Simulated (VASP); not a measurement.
# InAg3 (P1) in VASP: relaxation of the atoms with PBEsol

Aim: the relaxation of the atoms of InAg3 with PBEsol.

Everything below comes from runs of VASP 6.6.1. Logs are shortened: lines on timing, memory, paths and dates and some standing lists are left out, and cuts for length are marked.

## (1) The cell of the first run

The typed cell holds 4 atoms: a = 4.144 Å, b = 4.144 Å, c = 4.144 Å, α = 90.00°, β = 90.00°, γ = 90.00°.

## (2) Relaxation of the atoms, PBEsol

The input, INCAR:

```
SYSTEM = InAg3
PREC = Accurate ; ENCUT = 520
EDIFF = 1E-6 ; ISMEAR = 0
SIGMA = 0.15 ; LREAL = .False.
LASPH = .True. ; NELM = 60
ALGO = Normal ; ISIF = 2
LWAVE = .False. ; LCHARG = .False.
GGA = PS ; IBRION = 2
NSW = 80 ; EDIFFG = -0.05
```

The input, KPOINTS:

```
regular mesh
0
Gamma
  4 4 4
  0 0 0
```

The input, POSCAR:

```
InAg3
1.0
    4.1440000000      0.0000000000      0.0000000000
    0.0000000000      4.1440000000      0.0000000000
    0.0000000000      0.0000000000      4.1440000000
In Ag
1 3
Direct
    0.0053323668      0.0011816181      0.0021569529
   -0.0141364739      0.4934554019      0.5033765461
    0.5056676481     -0.0059029986      0.5030350919
    0.5024518247      0.5019513816     -0.0029766583
```

Potentials or basis: VASP PAW PBE potentials, release 64 (In_d, Ag).

Launch:

```console
$ cat potpaw_PBE.64/In_d/POTCAR potpaw_PBE.64/Ag/POTCAR > POTCAR
$ mpirun -np 1 vasp_std > vasp.out
```

OUTCAR:

```text
SYSTEM = InAg3
   PREC = Accurate
   ENCUT = 520
   EDIFF = 1E-6
   ISMEAR = 0
   LREAL = .False.
   LASPH = .True.
   NELM = 60
   ISIF = 2
   GGA = PS
   IBRION = 2
   NSW = 80
   EDIFFG = -0.05

 ion  position               nearest neighbor table
   1  0.005  0.001  0.002-   2 2.91   2 2.91   4 2.92   4 2.92   3 2.93   3 2.93   3 2.93   3 2.93
                             4 2.94   4 2.94   2 2.95   2 2.96
   2  0.986  0.493  0.503-   4 2.86   3 2.87   3 2.87   4 2.90   1 2.91   1 2.91   1 2.95   1 2.96
                             4 2.96   3 2.99   3 2.99   4 3.00
   3  0.506  0.994  0.503-   2 2.87   2 2.87   4 2.89   4 2.93   1 2.93   1 2.93   1 2.93   1 2.93
                             4 2.94   4 2.97   2 2.99   2 2.99
   4  0.502  0.502  0.997-   2 2.86   3 2.89   2 2.90   1 2.92   1 2.92   3 2.93   3 2.94   1 2.94
                             1 2.94   2 2.96   3 2.97   2 3.00

  LATTYP: Found a simple cubic cell.
 ALAT       =     4.1440000000

  Lattice vectors:

 A1 = (   4.1440000000,   0.0000000000,   0.0000000000)
 A2 = (   0.0000000000,   4.1440000000,   0.0000000000)
 A3 = (   0.0000000000,   0.0000000000,   4.1440000000)

Analysis of symmetry for initial positions (statically):
=====================================================================
 Subroutine PRICEL returns:
 Original cell was already a primitive cell.

 Routine SETGRP: Setting up the symmetry group for a
 simple cubic supercell.

 Subroutine GETGRP returns: Found  1 space group operations
 (whereof  1 operations were pure point group operations)
 out of a pool of 48 trial point group operations.

The static configuration has the point symmetry C_1 .

Analysis of symmetry for dynamics (positions and initial velocities):
=====================================================================
 Subroutine PRICEL returns:
 Original cell was already a primitive cell.

 Routine SETGRP: Setting up the symmetry group for a
 simple cubic supercell.

 Subroutine GETGRP returns: Found  1 space group operations
 (whereof  1 operations were pure point group operations)
 out of a pool of 48 trial point group operations.

The dynamic configuration has the point symmetry C_1 .

 Subroutine INISYM returns: Found  1 space group operations
 (whereof  1 operations are pure point group operations),
 and found     1 'primitive' translations

----------------------------------------------------------------------------------------

                                     Primitive cell

  volume of cell :      71.1638

  direct lattice vectors                    reciprocal lattice vectors
     4.144000000  0.000000000  0.000000000     0.241312741  0.000000000  0.000000000
     0.000000000  4.144000000  0.000000000     0.000000000  0.241312741  0.000000000
     0.000000000  0.000000000  4.144000000     0.000000000  0.000000000  0.241312741

  length of vectors
     4.144000000  4.144000000  4.144000000     0.241312741  0.241312741  0.241312741

  position of ions in fractional coordinates (direct lattice)
     0.005332367  0.001181618  0.002156953
     0.985863526  0.493455402  0.503376546
     0.505667648  0.994097001  0.503035092
     0.502451825  0.501951382  0.997023342

  ion indices of the primitive-cell ions
   primitive index   ion index
                 1           1
                 2           2
                 3           3
                 4           4

----------------------------------------------------------------------------------------

 KPOINTS: regular mesh

Automatic generation of k-mesh.
 Grid dimensions read from file:
 generate k-points for:    4    4    4

 Generating k-lattice:

  Cartesian coordinates                     Fractional coordinates (reciprocal lattice)
     0.060328185  0.000000000  0.000000000     0.250000000  0.000000000  0.000000000
     0.000000000  0.060328185  0.000000000     0.000000000  0.250000000  0.000000000
     0.000000000  0.000000000  0.060328185     0.000000000  0.000000000  0.250000000

  Length of vectors
     0.060328185  0.060328185  0.060328185

  Shift w.r.t. Gamma in fractional coordinates (k-lattice)
     0.000000000  0.000000000  0.000000000

 Subroutine IBZKPT returns following result:
 ===========================================

 Found     36 irreducible k-points:

 Following reciprocal coordinates:
            Coordinates               Weight
  0.000000  0.000000  0.000000      1.000000
  0.250000  0.000000  0.000000      2.000000
  0.000000  0.250000  0.000000      2.000000
  0.000000  0.000000  0.250000      2.000000
  0.500000  0.000000  0.000000      1.000000
  0.000000  0.500000  0.000000      1.000000
[... 16 lines left out ...]
  0.250000  0.250000  0.250000      2.000000
 -0.250000  0.250000  0.250000      2.000000
 [... further k-points ...]
   k-points           NKPTS =     36   k-points in BZ     NKDIM =     36   number of bands    NBANDS=     27
   number of dos      NEDOS =    301   number of ions     NIONS =      4
   total plane-waves  NPLWV =  32768
   dimension x,y,z NGX =    32 NGY =   32 NGZ =   32
   dimension x,y,z NGXF=    64 NGYF=   64 NGZF=   64
   ions per type =               1   3
   NGX,Y,Z   is equivalent  to a cutoff of  12.84, 12.84, 12.84 a.u.
   NGXF,Y,Z  is equivalent  to a cutoff of  25.68, 25.68, 25.68 a.u.
 SYSTEM =  InAg3
   PREC   = accura    normal or accurate (medium, high low for compatibility)
   ISTART =      0    job   : 0-new  1-cont  2-samecut
   ICHARG =      2    charge: 1-file 2-atom 10-const
   ISPIN  =      1    spin polarized calculation?
   LNONCOLLINEAR =      F non collinear calculations
   LSORBIT =      F    spin-orbit coupling
   LASPH  =      T    aspherical Exc in radial PAW
   ENCUT  =  520.0 eV  38.22 Ry    6.18 a.u.   7.71  7.71  7.71*2*pi/ulx,y,z
   NELM   =     60;   NELMIN=  2; NELMDL= -5     # of ELM steps
   EDIFF  = 0.1E-05   stopping-criterion for ELM
   LREAL  =      F    real-space projection
   EDIFFG = -.5E-01   stopping-criterion for IOM
   NSW    =     80    number of steps for IOM
   IBRION =      2    ionic relax: 0-MD 1-quasi-New 2-CG
   NFREE  =      1    steps in history (QN), initial steepest desc. (CG)
   ISIF   =      2    stress and relaxation
   ISYM   =      2    0-nonsym 1-usesym 2-fastsym
   POTIM  = 0.5000    time-step for ionic-motion
   TEBEG  =    0.0;   TEEND  =   0.0 temperature during run
   PSTRESS=    0.0 pullay stress
   NELECT =      46.0000    total number of electrons
   NUPDOWN=      -1.0000    fix difference up-down
   EMIN   =  10.00;   EMAX   =-10.00  energy-range for DOS
   EFERMI =   0.00;   METHOD = LEGACY
   ISMEAR =     0;   SIGMA  =   0.15  broadening in eV -4-tet -1-fermi 0-gaus
   EFERMI_NEDOS =   21; number of points for ismear=-14 and -15
   IALGO  =     38    algorithm
   IMIX   =      4    mixing-type and parameters
     AMIX     =   0.40;   BMIX     =  1.00
     AMIX_MAG =   1.60;   BMIX_MAG =  1.00
  volume/ion in A,a.u.               =      17.79       120.06
  Fermi-wavevector in a.u.,A,eV,Ry     =   1.415493  2.674894 27.260907  2.003620
  Thomas-Fermi vector in A             =   2.536926
   LORBIT       =      0    0 simple, 1 ext, 2 COOP (PROOUT), +10 PAW based schemes
   GGA     = PS    functional components
   LHFCALC =     F    Hartree Fock is set to
   AEXX    =    0.0000 exact exchange contribution
   IVDW    =     0    specifies the selected vdW correction
   LEPSILON=     F    determine dielectric tensor
   LRPA    =     F    only Hartree local field effects (RPA)
 conjugate gradient relaxation of ions
 non-spin polarized calculation
 Gauss-broadening in eV      SIGMA  =   0.15
  energy-cutoff  :      520.00
  volume of cell :       71.16
 maximum number of plane-waves:      1936
 NGX is ok and might be reduce to    32
   NGX = 15   NGY = 15   NGZ = 15

--------------------------------------- Ionic step        1  -------------------------------------------

 number of electron      46.0000000 magnetization

 Free energy of the ion-electron system (eV)
  ---------------------------------------------------
  ext. energy  EPLUGINS =         0.00000000
  ---------------------------------------------------
  free energy    TOTEN  =       -13.14193691 eV

  energy without entropy =      -13.11073309  energy(sigma->0) =      -13.12633500

------------------------ aborting loop because EDIFF is reached ----------------------------------------

  FORCE on cell =-STRESS in cart. coord.  units (eV):
  Direction    XX          YY          ZZ          XY          YZ          ZX
  --------------------------------------------------------------------------------------
  -------------------------------------------------------------------------------------
  Total        0.0765361      0.0966234      0.0817466     -0.0060597     -0.0145206     -0.0309559
  in kB        1.7231275      2.1753725      1.8404374     -0.1364284     -0.3269163     -0.6969390
  external PRESSURE =       1.9129791 kB  Pullay stress =       0.0000000 kB
[... 137 lines left out ...]
  energy  without entropy=      -13.1253387248  energy(sigma->0) =      -13.14095845

--------------------------------------- Ionic step        5  -------------------------------------------

 number of electron      46.0000004 magnetization

 Free energy of the ion-electron system (eV)
  ---------------------------------------------------
  ext. energy  EPLUGINS =         0.00000000
  ---------------------------------------------------
  free energy    TOTEN  =       -13.15744644 eV

  energy without entropy =      -13.12620612  energy(sigma->0) =      -13.14182628

 E-fermi :   9.2731     XC(G=0): -12.2356

 val. band max:        9.2463735356   @ k =  -0.2500   0.5000   0.0000
 cond. band min:       9.2773938907   @ k =   0.5000   0.2500   0.2500
 fundamental gap:      0.0310203551
 Fermi energy:         9.2731146758

 k-point     1 :       0.0000    0.0000    0.0000
  band No.  band energies     occupation
      1      -5.4711      2.00000
      2      -5.4711      2.00000
      3      -5.4342      2.00000
      4      -5.4342      2.00000
      5      -5.4342      2.00000
      6      -0.2687      2.00000
[... 709 lines left out ...]
     26      13.4135      0.00000
     27      13.4146      0.00000

 [... further k-points ...]

------------------------ aborting loop because EDIFF is reached ----------------------------------------

  FORCE on cell =-STRESS in cart. coord.  units (eV):
  Direction    XX          YY          ZZ          XY          YZ          ZX
  --------------------------------------------------------------------------------------
  -------------------------------------------------------------------------------------
  Total        0.0114639      0.0112299      0.0113676     -0.0000000      0.0000477     -0.0000135
  in kB        0.2580974      0.2528301      0.2559293     -0.0000011      0.0010737     -0.0003044
  external PRESSURE =       0.2556189 kB  Pullay stress =       0.0000000 kB
[... 19 lines left out ...]
  FREE ENERGIE OF THE ION-ELECTRON SYSTEM (eV)
  ---------------------------------------------------
  free  energy   TOTEN  =       -13.1574464355 eV

  energy  without entropy=      -13.1262061246  energy(sigma->0) =      -13.14182628

 reached required accuracy - stopping structural energy minimisation
```

Wall time 4 min (1 thread of Intel Xeon 8259CL, shared host); peak memory 0.22 GiB.

What came out:

| Quantity | Value |
| --- | --- |
| Free energy | -13.1574 eV |
| Energy gained by relaxing | 3.9 meV/atom |
| Ionic steps | 5 |
| Pressure after relaxing | 0.0 GPa |
| Largest force after relaxing | 0.007 eV/Å |
| Band gap on the k mesh | zero (bands 23 and 24 overlap by 5.16 eV) |

Forces on the atoms (eV/Å):
```
In   0.000  0.000  0.001
Ag  -0.001  0.006  0.000
Ag  -0.002  0.000  0.000
Ag   0.003 -0.007 -0.001
```

The path:
```csv
step,energy change (eV),largest force (eV/Å),pressure (GPa)
1,0.0000,0.3294,0.19
2,-0.0074,0.2288,0.11
3,-0.0131,0.1355,0.04
4,-0.0146,0.0796,0.03
5,-0.0155,0.0073,0.03
```

Final structure:
```yaml
crystal:
  lattice:
    - [4.14400, 0.00000, 0.00000]
    - [0.00000, 4.14400, 0.00000]
    - [0.00000, 0.00000, 4.14400]
  atoms:
    - { symbol: In, position: [0.99984, 0.99768, 0.00137] }
    - { symbol: Ag, position: [0.99987, 0.49727, 0.50140] }
    - { symbol: Ag, position: [0.49996, 0.99766, 0.50140] }
    - { symbol: Ag, position: [0.49965, 0.49807, 0.00143] }
```

Levels at points of the mesh, in eV from the Fermi level:
```tsv
k point	band 19	band 20	band 21	band 22	band 23	band 24	band 25	band 26	band 27
(0.00, 0.00, 0.00)	-3.39	-3.39	-3.39	-0.36	-0.36	-0.36	2.98	4.68	4.68
(0.50, 0.00, 0.00)	-4.45	-4.39	-3.99	-3.38	3.19	3.19	3.32	4.20	4.20
(0.00, 0.50, 0.00)	-4.45	-4.39	-3.99	-3.38	3.19	3.19	3.32	4.20	4.20
(0.00, 0.00, 0.50)	-4.45	-4.39	-3.99	-3.38	3.19	3.19	3.32	4.20	4.20
(0.50, 0.50, 0.00)	-4.43	-4.32	-3.21	-2.68	-1.80	-1.80	5.53	5.54	6.91
(0.00, 0.50, 0.50)	-4.43	-4.32	-3.21	-2.68	-1.80	-1.80	5.53	5.54	6.91
(0.50, 0.00, 0.50)	-4.43	-4.32	-3.21	-2.68	-1.80	-1.80	5.53	5.54	6.91
(0.50, 0.50, 0.50)	-3.60	-3.60	-2.45	-2.45	-2.45	-1.00	-0.45	1.85	1.85
```

Caveat: the k points lie up to 0.38 Å⁻¹ apart, too coarse for converged energies and pressures of a metal; the PAW data sets were made with another functional, which shifts forces and pressure a little; spin-orbit coupling is left out, which moves the levels of the heavy elements.

The gap in the log of VASP goes by the Fermi energy; the results here count the filled bands.